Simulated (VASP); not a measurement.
# Co2CuS4 (Carrollite): magnetic orders, part 2 of 3

Wanted: the lowest of several collinear orders of Co2CuS4 (Carrollite). The start is a cell from a database of measured crystal structures.

VASP 6.6.1, plane waves and PAW; the level of theory is named at each step.

Still holding for the runs below: The k-mesh is coarse for a metal.

So far: The starting structure; Magnetic order, start order ferro.

## 2. Magnetic order, start order ferro (continued)

Level of this step: PBE, DFT+U (Co d 3.5 eV, Cu d 6 eV), spin-polarised, from parallel moments; plane waves and PAW (Co, Cu, S) (VASP).

Valence density in the ac plane at fractional y = 0.354, with atoms of S within 0.2 Å of it. It is the smooth field of the valence electrons, not physical close to the nuclei.

Ten even steps from '_' (0.1 e/Å³) to '@' (1.1 e/Å³), each cell a mean:
```
::....::**@@**##@@==......--%%@@%%@@**
++..__..==@@++..####--....::##%%::==@@
**::____::**%%++##%%==..__..==%%++::%%
##--______::**@@@@%%==..____..==%%%%@@
**::________::==****--..______..==##%%
--..__________..----::..________..::--
....__________..::----..__________....
................::--==--..............
......::--====--::--++==--::--====--..
::....::++%%%%##++----------**%%%%##==
==....::**@@####@@++::::::--**@@####@@
##--....==%%==..####--......==@@++..##
%%==....::**##==##%%==..____::**%%++**
%%==..__..::**%%@@%%==..______::**@@@@
++--..____..::==**++--..________::==**
::::..______....::::::..__________..::
........................____________..
......::--====--............::--::....
......::++%%%%##==::......--**##**++::
```
Columns run along a (6.7 Å), rows up along c (6.7 Å). Atoms in or near the plane, at fractional coordinates: S at (0.90, 0.37), S at (0.37, 0.37), S at (0.88, 0.88), S at (0.37, 0.90).

The largest moment at the end is 0.00 μB, and the moments of the cell sum to 0.00 μB.

## 3. Magnetic order, start order antiferro

This step: PBE, DFT+U (Co d 3.5 eV, Cu d 6 eV), spin-polarised, from moments of both signs; plane waves and PAW (Co, Cu, S) (VASP 6.6.1).

Contents of INCAR:

```
SYSTEM = Co2CuS4
PREC = Normal
ENCUT = 360
EDIFF = 1E-06
NELM = 150
ISMEAR = -1
SIGMA = 0.1
LREAL = .FALSE.
ALGO = Normal
GGA = PE
NBANDS = 75
ISPIN = 2
MAGMOM = 3 3 -3 -3 1 -1 0 0 0 0 0 0 0 0
LDAU = .TRUE.
LDAUTYPE = 2
LDAUL = 2 2 -1
LDAUU = 3.5 6 0
LDAUJ = 0 0 0
LDAUPRINT = 1
LASPH = .TRUE.
LMAXMIX = 4
LORBIT = 11
LWAVE = .FALSE.
LCHARG = .TRUE.
KPAR = 4
AMIX = 0.2
BMIX = 1E-04
AMIX_MAG = 0.8
BMIX_MAG = 1E-04
```

Contents of POSCAR:

```
Co2CuS4
1.0
    0.0000000000      4.7320000000      4.7320000000
    4.7320000000      0.0000000000      4.7320000000
    4.7320000000      4.7320000000      0.0000000000
Co Cu S
4 2 8
Direct
    0.1250000000      0.1250000000      0.1250000000
    0.6250000000      0.1250000000      0.1250000000
    0.1250000000      0.1250000000      0.6250000000
    0.1250000000      0.6250000000      0.1250000000
    0.7500000000      0.7500000000      0.7500000000
    0.5000000000      0.5000000000      0.5000000000
    0.8820000000      0.8820000000      0.8820000000
    0.8960000000      0.3680000000      0.3680000000
    0.8820000000      0.8820000000      0.3540000000
    0.3680000000      0.8960000000      0.3680000000
    0.3540000000      0.8820000000      0.8820000000
    0.3680000000      0.3680000000      0.3680000000
    0.8820000000      0.3540000000      0.8820000000
    0.3680000000      0.3680000000      0.8960000000
```

Contents of KPOINTS:

```
Automatic mesh
0
Gamma
4 4 4
0 0 0
```

Potentials, in the order of the species: Co, Cu and S (PBE family, release 64).

Started as:

```bash
> mpirun -np 4 vasp_std
```

Log:

```text
[... set-up lines as in an earlier step ...]
 entering main loop
       N       E                     dE             d eps       ncg     rms          rms(c)
DAV:   1     0.904214026360E+03    0.90421E+03   -0.34796E+04  3900   0.125E+03
DAV:   2     0.882485378337E+02   -0.81597E+03   -0.76792E+03  3924   0.340E+02
DAV:   3    -0.536417883890E+02   -0.14189E+03   -0.12940E+03  4269   0.153E+02
DAV:   4    -0.665346641040E+02   -0.12893E+02   -0.12634E+02  5128   0.488E+01
DAV:   5    -0.672161290428E+02   -0.68146E+00   -0.68013E+00  5944   0.124E+01    0.472E+01
DAV:   6    -0.643132310906E+02    0.29029E+01   -0.64411E+01  5664   0.136E+02    0.566E+01
DAV:   7    -0.555622182306E+02    0.87510E+01   -0.31490E+01  5610   0.122E+02    0.209E+01
DAV:   8    -0.565348922165E+02   -0.97267E+00   -0.65521E+00  6456   0.363E+01    0.163E+01
DAV:   9    -0.573434230682E+02   -0.80853E+00   -0.30018E+00  6602   0.259E+01    0.796E+00
DAV:  10    -0.579308856042E+02   -0.58746E+00   -0.33876E+00  6912   0.256E+01    0.469E+00
DAV:  11    -0.582429350784E+02   -0.31205E+00   -0.60158E-01  6489   0.908E+00    0.408E+00
DAV:  12    -0.585039874272E+02   -0.26105E+00   -0.27206E-01  6424   0.319E+00    0.382E+00
DAV:  13    -0.588360090425E+02   -0.33202E+00   -0.32707E-01  7195   0.514E+00    0.305E+00
DAV:  14    -0.592839066421E+02   -0.44790E+00   -0.12414E+00  7041   0.136E+01    0.201E+00
DAV:  15    -0.593333726602E+02   -0.49466E-01   -0.33441E-01  5060   0.467E+00    0.104E+00
DAV:  16    -0.593423829507E+02   -0.90103E-02   -0.25924E-02  7192   0.197E+00    0.680E-01
DAV:  17    -0.593614458453E+02   -0.19063E-01   -0.31236E-02  6800   0.174E+00    0.462E-01
DAV:  18    -0.593668512337E+02   -0.54054E-02   -0.16601E-02  6928   0.128E+00    0.322E-01
DAV:  19    -0.593683022147E+02   -0.14510E-02   -0.40099E-03  5888   0.698E-01    0.203E-01
DAV:  20    -0.593687508095E+02   -0.44859E-03   -0.12057E-03  6293   0.294E-01    0.117E-01
DAV:  21    -0.593690238098E+02   -0.27300E-03   -0.56581E-04  6280   0.226E-01    0.705E-02
DAV:  22    -0.593691265601E+02   -0.10275E-03   -0.52477E-04  6873   0.237E-01    0.463E-02
DAV:  23    -0.593691884717E+02   -0.61912E-04   -0.27786E-04  4496   0.137E-01    0.226E-02
DAV:  24    -0.593691914012E+02   -0.29295E-05   -0.25904E-05  4359   0.345E-02    0.185E-02
DAV:  25    -0.593692011745E+02   -0.97733E-05   -0.12892E-05  5410   0.469E-02    0.130E-02
DAV:  26    -0.593692034441E+02   -0.22696E-05   -0.61713E-06  5134   0.196E-02    0.115E-02
DAV:  27    -0.593692044352E+02   -0.99107E-06   -0.15157E-06  2560   0.157E-02
   1 F= -.59369204E+02 E0= -.59277590E+02  d E =-.183229E+00  mag=     0.0000
```

Run time: 2.1 min. Hardware: 4 MPI ranks of Intel Xeon Platinum 8259CL at 2.50GHz (Skylake/Cascade Lake), shared host; peak memory 1.3 GiB; 8.3 min of CPU time.

From OUTCAR (step 3):

```text
 Found     13 irreducible k-points:

   k-points           NKPTS =     13   k-points in BZ     NKDIM =     13   number of bands    NBANDS=     75

   NELECT =     106.0000    total number of electrons

atom =   1  type =  1  l = 2

 onsite density matrix

spin component  1

  0.9229 -0.0002 -0.0140 -0.0002  0.0000
 -0.0002  0.9228  0.0070 -0.0002 -0.0121
 -0.0140  0.0070  0.4734  0.0070 -0.0000
 -0.0002 -0.0002  0.0070  0.9229  0.0121
  0.0000 -0.0121 -0.0000  0.0121  0.4734

spin component  2

  0.9227 -0.0002 -0.0139 -0.0002  0.0002
 -0.0002  0.9228  0.0070 -0.0002 -0.0120
 -0.0139  0.0070  0.4729  0.0068  0.0000
 -0.0002 -0.0002  0.0068  0.9227  0.0121
  0.0002 -0.0120  0.0000  0.0121  0.4729

 occupancies and eigenvectors

  o =  0.4722  v =  0.0000  0.0000  0.0000  0.0000  0.0000 -0.0158  0.0308 -0.4996 -0.0158  0.8654      0.0000  0.0000  0.0000  0.0000  0.0000  0.0000  0.0000  0.0000  0.0000  0.0000
  o =  0.4722  v =  0.0000  0.0000  0.0000  0.0000  0.0000  0.0265 -0.0000  0.8654 -0.0265  0.4996      0.0000  0.0000  0.0000  0.0000  0.0000  0.0000  0.0000  0.0000  0.0000  0.0000
  o =  0.4728  v =  0.0268 -0.0000  0.8654 -0.0268  0.4996  0.0000  0.0000  0.0000  0.0000  0.0000      0.0000  0.0000  0.0000  0.0000  0.0000  0.0000  0.0000  0.0000  0.0000  0.0000
  o =  0.4728  v = -0.0156  0.0310 -0.4996 -0.0156  0.8654  0.0000  0.0000  0.0000  0.0000  0.0000      0.0000  0.0000  0.0000  0.0000  0.0000  0.0000  0.0000  0.0000  0.0000  0.0000
  o =  0.9223  v =  0.0000  0.0000  0.0000  0.0000  0.0000 -0.5821 -0.5678  0.0004 -0.5821 -0.0007      0.0000  0.0000  0.0000  0.0000  0.0000  0.0000  0.0000  0.0000  0.0000  0.0000
  o =  0.9224  v = -0.5733 -0.5854 -0.0001 -0.5733  0.0003  0.0000  0.0000  0.0000  0.0000  0.0000      0.0000  0.0000  0.0000  0.0000  0.0000  0.0000  0.0000  0.0000  0.0000  0.0000
  o =  0.9236  v =  0.0000  0.0000  0.0000  0.0000  0.0000 -0.7066 -0.0000  0.0325  0.7066  0.0187      0.0000  0.0000  0.0000  0.0000  0.0000  0.0000  0.0000  0.0000  0.0000  0.0000
  o =  0.9237  v =  0.0000  0.0000  0.0000  0.0000  0.0000 -0.4012  0.8226  0.0190 -0.4012 -0.0329      0.0000  0.0000  0.0000  0.0000  0.0000  0.0000  0.0000  0.0000  0.0000  0.0000
  o =  0.9237  v = -0.4136  0.8102  0.0190 -0.4136 -0.0330  0.0000  0.0000  0.0000  0.0000  0.0000      0.0000  0.0000  0.0000  0.0000  0.0000  0.0000  0.0000  0.0000  0.0000  0.0000
  o =  0.9238  v =  0.7066 -0.0000 -0.0329 -0.7066 -0.0190  0.0000  0.0000  0.0000  0.0000  0.0000      0.0000  0.0000  0.0000  0.0000  0.0000  0.0000  0.0000  0.0000  0.0000  0.0000

atom =   2  type =  1  l = 2

 onsite density matrix

spin component  1

  0.9229  0.0002  0.0140 -0.0002 -0.0000
  0.0002  0.9228  0.0070  0.0002 -0.0121
  0.0140  0.0070  0.4734 -0.0070 -0.0000
 -0.0002  0.0002 -0.0070  0.9229 -0.0121
 -0.0000 -0.0121 -0.0000 -0.0121  0.4734

spin component  2

  0.9227  0.0002  0.0139 -0.0002 -0.0002
  0.0002  0.9228  0.0070  0.0002 -0.0120
  0.0139  0.0070  0.4729 -0.0068  0.0000
 -0.0002  0.0002 -0.0068  0.9227 -0.0121
 -0.0002 -0.0120  0.0000 -0.0121  0.4729

 occupancies and eigenvectors

  o =  0.4722  v =  0.0000  0.0000  0.0000  0.0000  0.0000 -0.0158 -0.0308  0.4996 -0.0158 -0.8654      0.0000  0.0000  0.0000  0.0000  0.0000  0.0000  0.0000  0.0000  0.0000  0.0000
  o =  0.4722  v =  0.0000  0.0000  0.0000  0.0000  0.0000  0.0265 -0.0000 -0.8654 -0.0265 -0.4996      0.0000  0.0000  0.0000  0.0000  0.0000  0.0000  0.0000  0.0000  0.0000  0.0000
  o =  0.4728  v =  0.0268  0.0000 -0.8654 -0.0268 -0.4996  0.0000  0.0000  0.0000  0.0000  0.0000      0.0000  0.0000  0.0000  0.0000  0.0000  0.0000  0.0000  0.0000  0.0000  0.0000
  o =  0.4728  v = -0.0156 -0.0310  0.4996 -0.0156 -0.8654  0.0000  0.0000  0.0000  0.0000  0.0000      0.0000  0.0000  0.0000  0.0000  0.0000  0.0000  0.0000  0.0000  0.0000  0.0000
  o =  0.9223  v =  0.0000  0.0000  0.0000  0.0000  0.0000 -0.5821  0.5678 -0.0004 -0.5821  0.0007      0.0000  0.0000  0.0000  0.0000  0.0000  0.0000  0.0000  0.0000  0.0000  0.0000
  o =  0.9224  v = -0.5733  0.5854  0.0001 -0.5733 -0.0003  0.0000  0.0000  0.0000  0.0000  0.0000      0.0000  0.0000  0.0000  0.0000  0.0000  0.0000  0.0000  0.0000  0.0000  0.0000
  o =  0.9236  v =  0.0000  0.0000  0.0000  0.0000  0.0000 -0.7066 -0.0000 -0.0325  0.7066 -0.0187      0.0000  0.0000  0.0000  0.0000  0.0000  0.0000  0.0000  0.0000  0.0000  0.0000
  o =  0.9237  v =  0.0000  0.0000  0.0000  0.0000  0.0000  0.4012  0.8226  0.0190  0.4012 -0.0329      0.0000  0.0000  0.0000  0.0000  0.0000  0.0000  0.0000  0.0000  0.0000  0.0000
  o =  0.9237  v =  0.4136  0.8102  0.0190  0.4136 -0.0330  0.0000  0.0000  0.0000  0.0000  0.0000      0.0000  0.0000  0.0000  0.0000  0.0000  0.0000  0.0000  0.0000  0.0000  0.0000
  o =  0.9238  v =  0.7066 -0.0000  0.0329 -0.7066  0.0190  0.0000  0.0000  0.0000  0.0000  0.0000      0.0000  0.0000  0.0000  0.0000  0.0000  0.0000  0.0000  0.0000  0.0000  0.0000

atom =   3  type =  1  l = 2

 onsite density matrix

spin component  1

  0.9227  0.0002 -0.0139  0.0002  0.0002
  0.0002  0.9228 -0.0070 -0.0002  0.0120
 -0.0139 -0.0070  0.4729 -0.0068  0.0000
  0.0002 -0.0002 -0.0068  0.9227 -0.0121
  0.0002  0.0120  0.0000 -0.0121  0.4729

spin component  2

  0.9229  0.0002 -0.0140  0.0002  0.0000
  0.0002  0.9228 -0.0070 -0.0002  0.0121
 -0.0140 -0.0070  0.4734 -0.0070 -0.0000
[...]
o =  0.9362  v =  0.7071  0.0000  0.0000  0.7071 -0.0000  0.0000  0.0000  0.0000  0.0000  0.0000      0.0000  0.0000  0.0000  0.0000  0.0000  0.0000  0.0000  0.0000  0.0000  0.0000
  o =  0.9460  v =  0.0000  0.0000 -0.8660 -0.0000 -0.5000  0.0000  0.0000  0.0000  0.0000  0.0000      0.0000  0.0000  0.0000  0.0000  0.0000  0.0000  0.0000  0.0000  0.0000  0.0000
  o =  0.9460  v =  0.0000  0.0000  0.0000  0.0000  0.0000  0.0000  0.0000 -0.8660  0.0000 -0.5000      0.0000  0.0000  0.0000  0.0000  0.0000  0.0000  0.0000  0.0000  0.0000  0.0000
  o =  0.9460  v = -0.0000 -0.0010  0.5000 -0.0000 -0.8660  0.0000  0.0000  0.0000  0.0000  0.0000      0.0000  0.0000  0.0000  0.0000  0.0000  0.0000  0.0000  0.0000  0.0000  0.0000
  o =  0.9460  v =  0.0000  0.0000  0.0000  0.0000  0.0000  0.0000 -0.0010 -0.5000  0.0000  0.8660      0.0000  0.0000  0.0000  0.0000  0.0000  0.0000  0.0000  0.0000  0.0000  0.0000

 E-fermi :   6.3748

 spin component 1
 k-point     1 :       0.0000    0.0000    0.0000
  band No.  band energies     occupation
    ...
     47       4.8601      1.00000
     48       4.8602      1.00000
     49       5.0267      1.00000
     50       5.0270      1.00000
     51       5.0271      1.00000
     52       6.9512      0.00313
     53       6.9512      0.00313
     54       6.9512      0.00313
     55       8.7242      0.00000
     56       8.7247      0.00000
    ...

 k-point     2 :       0.2500    0.0000    0.0000
  band No.  band energies     occupation
    ...
     48       4.9882      1.00000
     49       5.0968      1.00000
     50       5.2187      0.99999
     51       5.2189      0.99999
     52       6.1908      0.86297
     53       6.7766      0.01767
     54       6.7767      0.01767
     55       8.2906      0.00000
     56       8.2909      0.00000
     57       8.2988      0.00000
    ...

 k-point     3 :       0.5000    0.0000    0.0000
  band No.  band energies     occupation
    ...
     50       5.5793      0.99965
     51       5.8165      0.99625
     52       5.8168      0.99624
     53       6.2416      0.79119
     54       6.2417      0.79106
     55       7.8550      0.00000
     56       8.0173      0.00000
     57       8.0178      0.00000
     58       8.1392      0.00000
     59       8.2442      0.00000
    ...

 k-point     4 :       0.2500    0.2500    0.0000
  band No.  band energies     occupation
    ...
     48       5.0799      1.00000
     49       5.2609      0.99999
     50       5.2610      0.99999
     51       5.4006      0.99994
     52       5.9663      0.98346
     53       6.7154      0.03212
     54       6.7154      0.03211
     55       7.9988      0.00000
     56       7.9989      0.00000
     57       8.0062      0.00000
    ...

  Total       -1.1903214     -1.1914288     -1.1914288      0.0000000     -0.0000000      0.0000000
  in kB       -8.9993392     -9.0077116     -9.0077116      0.0000000     -0.0000000      0.0000000
  external PRESSURE =      -9.0049208 kB  Pullay stress =       0.0000000 kB

 POSITION                                       TOTAL-FORCE (eV/Angst)
 -----------------------------------------------------------------------------------
      1.18300      1.18300      1.18300        -0.000002     -0.000002     -0.000002
      1.18300      3.54900      3.54900        -0.000002      0.000002      0.000002
      3.54900      3.54900      1.18300        -0.000002     -0.000002      0.000002
      3.54900      1.18300      3.54900        -0.000002      0.000002     -0.000002
      7.09800      7.09800      7.09800         0.000001     -0.000000      0.000000
      4.73200      4.73200      4.73200         0.000001     -0.000000      0.000000
      8.34725      8.34725      8.34725         0.940124      0.940098      0.940098
      3.48275      5.98125      5.98125        -0.940123      0.940097      0.940097
      5.84875      5.84875      8.34725        -0.940123     -0.940097      0.940097
      5.98125      3.48275      5.98125         0.940124     -0.940098      0.940098
      8.34725      5.84875      5.84875         0.940124     -0.940098     -0.940098
      3.48275      3.48275      3.48275        -0.940123     -0.940097     -0.940097
      5.84875      8.34725      5.84875        -0.940123      0.940097     -0.940097
      5.98125      5.98125      3.48275         0.940124      0.940098     -0.940098
 -----------------------------------------------------------------------------------
    total drift:                               -0.000008     -0.000000     -0.000000

  FREE ENERGIE OF THE ION-ELECTRON SYSTEM (eV)
  ---------------------------------------------------
  free  energy   TOTEN  =       -59.3692044352 eV

  energy  without entropy=      -59.1859756865  energy(sigma->0) =      -59.27759006

 total charge
# of ion       s       p       d       tot
------------------------------------------
    1        0.409   0.527   7.398   8.334
    2        0.409   0.527   7.398   8.334
    3        0.409   0.527   7.398   8.334
    4        0.409   0.527   7.398   8.334
    5        0.443   0.514   9.376  10.333
    6        0.443   0.514   9.376  10.333
    7        1.341   2.337   0.000   3.677
    8        1.341   2.337   0.000   3.677
    9        1.341   2.337   0.000   3.677
   10        1.341   2.337   0.000   3.677
   11        1.341   2.337   0.000   3.677
   12        1.341   2.337   0.000   3.677
   13        1.341   2.337   0.000   3.677
   14        1.341   2.337   0.000   3.677
--------------------------------------------------
tot         13.249  21.829  48.345  83.423

 magnetization (x)
# of ion       s       p       d       tot
------------------------------------------
    1        0.000   0.000   0.001   0.001
    2        0.000   0.000   0.001   0.001
    3       -0.000  -0.000  -0.001  -0.001
    4       -0.000  -0.000  -0.001  -0.001
    5        0.000   0.000  -0.000  -0.000
    6       -0.000  -0.000   0.000   0.000
    7        0.000   0.000   0.000   0.000
    8        0.000   0.000   0.000   0.000
    9       -0.000  -0.000   0.000  -0.000
   10       -0.000  -0.000   0.000  -0.000
   11        0.000   0.000   0.000   0.000
   12        0.000   0.000   0.000   0.000
   13       -0.000  -0.000   0.000  -0.000
   14       -0.000  -0.000   0.000  -0.000
--------------------------------------------------
tot          0.000   0.000   0.000   0.000

[... 7 parts as in an earlier step ...]

[... 8 further parts left out ...]
```

This step gave:

```
electronic cycles : 27
```

Force by atom:

```
atom  x (eV/Å)  y (eV/Å)  z (eV/Å)  size
 Co1      0.00      0.00      0.00  0.00
 Co2      0.00      0.00      0.00  0.00
 Co3      0.00      0.00      0.00  0.00
 Co4      0.00      0.00      0.00  0.00
 Cu5      0.00      0.00      0.00  0.00
 Cu6      0.00      0.00      0.00  0.00
  S7      0.94      0.94      0.94  1.63
  S8     -0.94      0.94      0.94  1.63
  S9     -0.94     -0.94      0.94  1.63
 S10      0.94     -0.94      0.94  1.63
 S11      0.94     -0.94     -0.94  1.63
 S12     -0.94     -0.94     -0.94  1.63
 S13     -0.94      0.94     -0.94  1.63
 S14      0.94      0.94     -0.94  1.63
```

Valence density in the ac plane at fractional y = 0.354, with atoms of S within 0.2 Å of it. It is the smooth field of the valence electrons, not physical close to the nuclei.

Ten even steps from '_' (0.1 e/Å³) to '@' (1.1 e/Å³), each cell a mean:
```
::....::**@@**##@@==......--%%@@%%@@**
++..__..==@@++..####--....::##%%::==@@
**::____::**%%++##%%==..__..==%%++::%%
##--______::**@@@@%%==..____..==%%%%@@
**::________::==****--..______..==##%%
--..__________..----::..________..::--
....__________..::----..__________....
................::--==--..............
......::--====--::--++==--::--====--..
::....::++%%%%##++----------**%%%%##==
==....::**@@####@@++::::::--**@@####@@
##--....==%%==..####--......==@@++..##
%%==....::**##==##%%==..____::**%%++**
%%==..__..::**%%@@%%==..______::**@@@@
++--..____..::==**++--..________::==**
::::..______....::::::..__________..::
........................____________..
......::--====--............::--::....
......::++%%%%##==::......--**##**++::
```
Columns run along a (6.7 Å), rows up along c (6.7 Å). Atoms in or near the plane, at fractional coordinates: S at (0.90, 0.37), S at (0.37, 0.37), S at (0.88, 0.88), S at (0.37, 0.90).

The largest moment at the end is 0.00 μB, and the moments of the cell sum to 0.00 μB.

[end of part 2 of 3]

[Lines on the potential files, build, host, timing and source positions are cut from VASP's logs without a mark.]

[Logs are printed without paths, hosts, clocks, repeated set-up lines and the standing remarks that a program may print on its own settings, such as how far it seeks lower states.]

[Hosts, paths, dates, database ids (printed as entryN), source tags and the programs' standing remarks are cut or masked in the printed files.]

[Runs that stopped without an error message from VASP are left out.]

[In band tables of VASP the shares of atoms and orbitals are scaled to a sum of 1 inside the atoms' spheres.]
